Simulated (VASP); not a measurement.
In2Au, 3 atoms in the cell. Symmetry: Fm-3m, No. 225, cubic system. The conventional cell has a = 6.502 Å, b = 6.502 Å, c = 6.502 Å, α = 90.00°, β = 90.00°, γ = 90.00°. Around Au (site symmetry m-3m) lie 8 In at 2.82 Å. Around In (site symmetry -43m) lie 4 Au at 2.82 Å. 

```yaml
Program: VASP 6.6.1
Task: single point
Functional: PBE
Potentials_or_basis: VASP PAW PBE potentials, release 64 (Au, In_d)
Cutoff: 520 eV
k_mesh: 7 × 7 × 7
Occupations: gaussian, width 0.014 eV
Spin: no spin polarisation
Further_INCAR_settings: ALGO = Fast; EDIFF = 1e-06
```

Potentials or basis: VASP PAW PBE potentials, release 64 (Au, In_d).

The run is started by

```sh
$ cat potpaw_PBE.64/Au/POTCAR potpaw_PBE.64/In_d/POTCAR > POTCAR
$ mpirun -np 1 vasp_std > vasp.out
```

Hardware: 1 thread of AMD EPYC 7R43 64-Core Processor (Zen 3) (shared host).

Task: Estimate the wall time of this run.

Result: It took 37 s on 1 thread of AMD EPYC 7R43 64-Core Processor (Zen 3), with other jobs on the host, peak memory 0.18 GiB. Counts: scf iterations 15, k points 20.
